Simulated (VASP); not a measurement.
# Li (I4/mmm) in VASP: notebook, part 3 of 3

VASP 6.6.1. Earlier steps stand in the parts before.

## Step 5: Single point, PBE (strain +0.000 along x and y, -0.030 along z)

File INCAR:

```
SYSTEM = Li
ALGO = Normal
EDIFF = 1E-6
ENCUT = 520
GGA = PE
ISIF = 2
ISMEAR = 0
LASPH = .TRUE.
LCHARG = .FALSE.
LREAL = .FALSE.
LWAVE = .FALSE.
NBANDS = 8
NELM = 100
PREC = Accurate
SIGMA = 0.15
```

File KPOINTS:

```
k-points
0
G
  20 20 20
  0 0 0
```

File POSCAR:

```
Li
1.0
   -1.7500000000      1.7500000000      1.6975000000
    1.7500000000     -1.7500000000      1.6975000000
    1.7500000000      1.7500000000     -1.6975000000
Li
1
Direct
    0.0000000000      0.0000000000      0.0000000000
```

Potentials or basis: VASP PAW PBE potentials, release 64 (Li_sv).

Command:

```sh
cat potpaw_PBE.64/Li_sv/POTCAR > POTCAR
mpirun -np 1 vasp_std > vasp.out
```

OUTCAR:

```text
SYSTEM = Li
   EDIFF = 1E-6
   ENCUT = 520
   GGA = PE
   ISIF = 2
   ISMEAR = 0
   LASPH = .TRUE.
   LREAL = .FALSE.
   NELM = 100
   PREC = Accurate

 ion  position               nearest neighbor table
   1  0.000  0.000  0.000-

  LATTYP: Found a body centered tetragonal cell.
 ALAT       =     3.5000000000
 C/A-ratio  =     0.9700000000

  Lattice vectors:

 A1 = (  -1.7500000000,   1.7500000000,   1.6975000000)
 A2 = (   1.7500000000,  -1.7500000000,   1.6975000000)
 A3 = (   1.7500000000,   1.7500000000,  -1.6975000000)

Analysis of symmetry for initial positions (statically):
=====================================================================
 Subroutine PRICEL returns:
 Original cell was already a primitive cell.

 Routine SETGRP: Setting up the symmetry group for a
 body centered tetragonal supercell.

 Subroutine GETGRP returns: Found 16 space group operations
 (whereof 16 operations were pure point group operations)
 out of a pool of 16 trial point group operations.

The static configuration has the point symmetry D_4h.

Analysis of symmetry for dynamics (positions and initial velocities):
=====================================================================
 Subroutine PRICEL returns:
 Original cell was already a primitive cell.

 Routine SETGRP: Setting up the symmetry group for a
 body centered tetragonal supercell.

 Subroutine GETGRP returns: Found 16 space group operations
 (whereof 16 operations were pure point group operations)
 out of a pool of 16 trial point group operations.

The dynamic configuration has the point symmetry D_4h.

 Subroutine INISYM returns: Found 16 space group operations
 (whereof 16 operations are pure point group operations),
 and found     1 'primitive' translations

----------------------------------------------------------------------------------------

                                     Primitive cell

  volume of cell :      20.7944

  direct lattice vectors                    reciprocal lattice vectors
    -1.750000000  1.750000000  1.697500000     0.000000000  0.285714286  0.294550810
     1.750000000 -1.750000000  1.697500000     0.285714286  0.000000000  0.294550810
     1.750000000  1.750000000 -1.697500000     0.285714286  0.285714286  0.000000000

  length of vectors
     3.001084179  3.001084179  3.001084179     0.410356958  0.410356958  0.404061018

  position of ions in fractional coordinates (direct lattice)
     0.000000000  0.000000000  0.000000000

  ion indices of the primitive-cell ions
   primitive index   ion index
                 1           1

----------------------------------------------------------------------------------------

 KPOINTS: k-points

Automatic generation of k-mesh.
 Grid dimensions read from file:
 generate k-points for:   20   20   20

 Generating k-lattice:

  Cartesian coordinates                     Fractional coordinates (reciprocal lattice)
     0.000000000  0.014285714  0.014727541     0.050000000  0.000000000  0.000000000
     0.014285714  0.000000000  0.014727541     0.000000000  0.050000000  0.000000000
     0.014285714  0.014285714  0.000000000     0.000000000  0.000000000  0.050000000

  Length of vectors
     0.020517848  0.020517848  0.020203051

  Shift w.r.t. Gamma in fractional coordinates (k-lattice)
     0.000000000  0.000000000  0.000000000

 Subroutine IBZKPT returns following result:
 ===========================================

 Found    641 irreducible k-points:

 Following reciprocal coordinates:
            Coordinates               Weight
  0.000000  0.000000  0.000000      1.000000
  0.050000  0.000000  0.000000      8.000000
  0.100000 -0.000000  0.000000      8.000000
  0.150000  0.000000  0.000000      8.000000
  0.200000 -0.000000  0.000000      8.000000
  0.250000  0.000000  0.000000      8.000000
[... 16 lines left out ...]
 -0.400000  0.050000  0.000000     16.000000
 -0.350000  0.050000  0.000000     16.000000
 [... further k-points ...]
   k-points           NKPTS =    641   k-points in BZ     NKDIM =    641   number of bands    NBANDS=      8
   number of dos      NEDOS =    301   number of ions     NIONS =      1
   total plane-waves  NPLWV =  13824
   dimension x,y,z NGX =    24 NGY =   24 NGZ =   24
   dimension x,y,z NGXF=    48 NGYF=   48 NGZF=   48
   ions per type =               1
   NGX,Y,Z   is equivalent  to a cutoff of  13.29, 13.29, 13.29 a.u.
   NGXF,Y,Z  is equivalent  to a cutoff of  26.59, 26.59, 26.59 a.u.
 SYSTEM =  Li
   PREC   = accura    normal or accurate (medium, high low for compatibility)
   ISTART =      0    job   : 0-new  1-cont  2-samecut
   ICHARG =      2    charge: 1-file 2-atom 10-const
   ISPIN  =      1    spin polarized calculation?
   LNONCOLLINEAR =      F non collinear calculations
   LSORBIT =      F    spin-orbit coupling
   LASPH  =      T    aspherical Exc in radial PAW
   ENCUT  =  520.0 eV  38.22 Ry    6.18 a.u.   5.58  5.58  5.58*2*pi/ulx,y,z
   NELM   =    100;   NELMIN=  2; NELMDL= -5     # of ELM steps
   EDIFF  = 0.1E-05   stopping-criterion for ELM
   LREAL  =      F    real-space projection
   EDIFFG = 0.1E-04   stopping-criterion for IOM
   NSW    =      0    number of steps for IOM
   IBRION =     -1    ionic relax: 0-MD 1-quasi-New 2-CG
   NFREE  =      0    steps in history (QN), initial steepest desc. (CG)
   ISIF   =      2    stress and relaxation
   ISYM   =      2    0-nonsym 1-usesym 2-fastsym
   POTIM  = 0.5000    time-step for ionic-motion
   TEBEG  =    0.0;   TEEND  =   0.0 temperature during run
   PSTRESS=    0.0 pullay stress
   NELECT =       3.0000    total number of electrons
   NUPDOWN=      -1.0000    fix difference up-down
   EMIN   =  10.00;   EMAX   =-10.00  energy-range for DOS
   EFERMI =   0.00;   METHOD = LEGACY
   ISMEAR =     0;   SIGMA  =   0.15  broadening in eV -4-tet -1-fermi 0-gaus
   EFERMI_NEDOS =   21; number of points for ismear=-14 and -15
   IALGO  =     38    algorithm
   IMIX   =      4    mixing-type and parameters
     AMIX     =   0.40;   BMIX     =  1.00
     AMIX_MAG =   1.60;   BMIX_MAG =  1.00
  volume/ion in A,a.u.               =      20.79       140.33
  Fermi-wavevector in a.u.,A,eV,Ry     =   0.858618  1.622553 10.030552  0.737225
  Thomas-Fermi vector in A             =   1.975850
   LORBIT       =      0    0 simple, 1 ext, 2 COOP (PROOUT), +10 PAW based schemes
   GGA     = PE    functional components
   LHFCALC =     F    Hartree Fock is set to
   AEXX    =    0.0000 exact exchange contribution
   IVDW    =     0    specifies the selected vdW correction
   LEPSILON=     F    determine dielectric tensor
   LRPA    =     F    only Hartree local field effects (RPA)
 non-spin polarized calculation
 Gauss-broadening in eV      SIGMA  =   0.15
  energy-cutoff  :      520.00
  volume of cell :       20.79
 maximum number of plane-waves:       577
   NGX = 11   NGY = 11   NGZ = 11

 number of electron       2.9999995 magnetization

 Free energy of the ion-electron system (eV)
  ---------------------------------------------------
  ext. energy  EPLUGINS =         0.00000000
  ---------------------------------------------------
  free energy    TOTEN  =        -1.90702782 eV

  energy without entropy =       -1.90178981  energy(sigma->0) =       -1.90440882

 E-fermi :   0.5626     XC(G=0):  -6.9823

 val. band max:        0.5602636336   @ k =   0.5000   0.4000   0.0500
 cond. band min:       0.5669818682   @ k =   0.4500   0.0000   0.0000
 fundamental gap:      0.0067182346
 Fermi energy:         0.5626144825

 k-point     1 :       0.0000    0.0000    0.0000
  band No.  band energies     occupation
      1     -46.0187      2.00000
      2      -2.9721      2.00000
      3      14.8217      0.00000
      4      14.8217      0.00000
      5      15.0146      0.00000
      6      19.1361      0.00000
      7      19.8693      0.00000
      8      19.8693      0.00000

 k-point     2 :       0.0500    0.0000    0.0000
  band No.  band energies     occupation
      1     -46.0182      2.00000
      2      -2.9245      2.00000
      3      14.5681      0.00000
      4      14.6112      0.00000
      5      14.8495      0.00000
      6      18.7445      0.00000
      7      18.8275      0.00000
      8      19.8799      0.00000
[... 221 lines left out ...]
 k-point    23 :      -0.4000    0.0500    0.0000
  band No.  band energies     occupation
      1     -46.0034      2.00000
      2      -0.3300      2.00000
      3       5.7506      0.00000
      4      10.7076      0.00000
      5      11.9010      0.00000
      6      14.8519      0.00000
      7      17.2029      0.00000
      8      21.7060      0.00000

 k-point    24 :      -0.3500    0.0500    0.0000
  band No.  band energies     occupation
      1     -46.0057      2.00000
      2      -0.9563      2.00000
      3       7.0561      0.00000
      4      11.0281      0.00000
      5      12.2277      0.00000
      6      15.2046      0.00000
      7      17.0906      0.00000
      8      21.0071      0.00000

 [... further k-points ...]
[... 5 lines left out ...]
  --------------------------------------------------------------------------------------
  -------------------------------------------------------------------------------------
  Total       -0.0541749     -0.0541749     -0.0534120      0.0000000      0.0000000      0.0000000
  in kB       -4.1740997     -4.1740997     -4.1153174      0.0000000      0.0000000      0.0000000
  external PRESSURE =      -4.1545056 kB  Pullay stress =       0.0000000 kB

 VOLUME and BASIS-vectors are now :
 -----------------------------------------------------------------------------
  energy-cutoff  :      520.00
  volume of cell :       20.79
      direct lattice vectors                 reciprocal lattice vectors
    -1.750000000  1.750000000  1.697500000     0.000000000  0.285714286  0.294550810
     1.750000000 -1.750000000  1.697500000     0.285714286  0.000000000  0.294550810
     1.750000000  1.750000000 -1.697500000     0.285714286  0.285714286  0.000000000

 POSITION                                       TOTAL-FORCE (eV/Angst)
 -----------------------------------------------------------------------------------
      0.00000      0.00000      0.00000        -0.000000      0.000000      0.000000
 -----------------------------------------------------------------------------------
    total drift:                               -0.000000      0.000000      0.000000

  FREE ENERGIE OF THE ION-ELECTRON SYSTEM (eV)
  ---------------------------------------------------
  free  energy   TOTEN  =        -1.9070278171 eV

  energy  without entropy=       -1.9017898130  energy(sigma->0) =       -1.90440882
```

OSZICAR:

```text
N       E                     dE             d eps       ncg     rms          rms(c)
DAV:   1    -0.795621389034E-01   -0.79562E-01   -0.69977E+02 10360   0.256E+02
DAV:   2    -0.188398574537E+01   -0.18044E+01   -0.17499E+01 15184   0.350E+01
DAV:   3    -0.190831963809E+01   -0.24334E-01   -0.24312E-01 11456   0.309E+00
DAV:   4    -0.190870004191E+01   -0.38040E-03   -0.38040E-03 15424   0.317E-01
DAV:   5    -0.190870134776E+01   -0.13058E-05   -0.13058E-05 11864   0.135E-02    0.226E-01
DAV:   6    -0.190757390346E+01    0.11274E-02   -0.28861E-04 16440   0.666E-02    0.128E-01
DAV:   7    -0.190703131895E+01    0.54258E-03   -0.67760E-04 15896   0.102E-01    0.276E-02
DAV:   8    -0.190702996149E+01    0.13575E-05   -0.69461E-06 11472   0.187E-02    0.121E-03
DAV:   9    -0.190702847647E+01    0.14850E-05   -0.30136E-07  9392   0.518E-03    0.351E-04
DAV:  10    -0.190702781710E+01    0.65937E-06   -0.32749E-08  5864   0.168E-03
   1 F= -.19070278E+01 E0= -.19044088E+01  d E =-.523800E-02
```

stdout:

```text
POSCAR found type information on POSCAR Li
 POSCAR found :  1 types and       1 ions
 scaLAPACK will be used
 LDA part: xc-table for (Slater+PW92), standard interpolation
 POSCAR, INCAR and KPOINTS ok, starting setup
 FFT: planning ... GRIDC
 FFT: planning ... GRID_SOFT
 FFT: planning ... GRID
 WAVECAR not read
 entering main loop
```

Wall time 20 s (1 thread of Intel Xeon 6975P-C (Granite Rapids), shared host); peak memory 0.19 GiB.

What came out:

```
Free energy            : -1.9070 eV
Band gap on the k mesh : zero (an odd number of electrons rules out a gap without spin polarisation)
```

Caveat: the cell differs from its parent crystal (strain +0.000 along x and y, -0.030 along z); the cutoff is under 1.25 times the usual one of these potentials, so pressure, stress and relaxed cells hold a basis-set (Pulay) error.

## Step 6: The runs side by side

```csv
cell,gap on the mesh (eV)
"a = 2.971 Å, angles 110.3, 110.3, 107.8°, 1 atom",none
"a = 2.971 Å, angles 109.1, 109.1, 110.3°, 1 atom",none
"a = 2.986 Å, angles 110.7, 110.7, 107.0°, 1 atom",none
"a = 3.001 Å, angles 108.7, 108.7, 111.1°, 1 atom",none
```

Alike in all rows: task single point; level PBE; potentials or basis VASP PAW PBE potentials, release 64 (Li_sv); no spin polarisation; k mesh 20 × 20 × 20; cutoff (eV) 520; smearing gaussian 0.15 eV.

Caveats: the cutoff is under 1.25 times the usual one of these potentials, so pressure, stress and relaxed cells hold a basis-set (Pulay) error.

Total energies depend on the potentials used, so only differences within one code and one set of settings carry meaning.
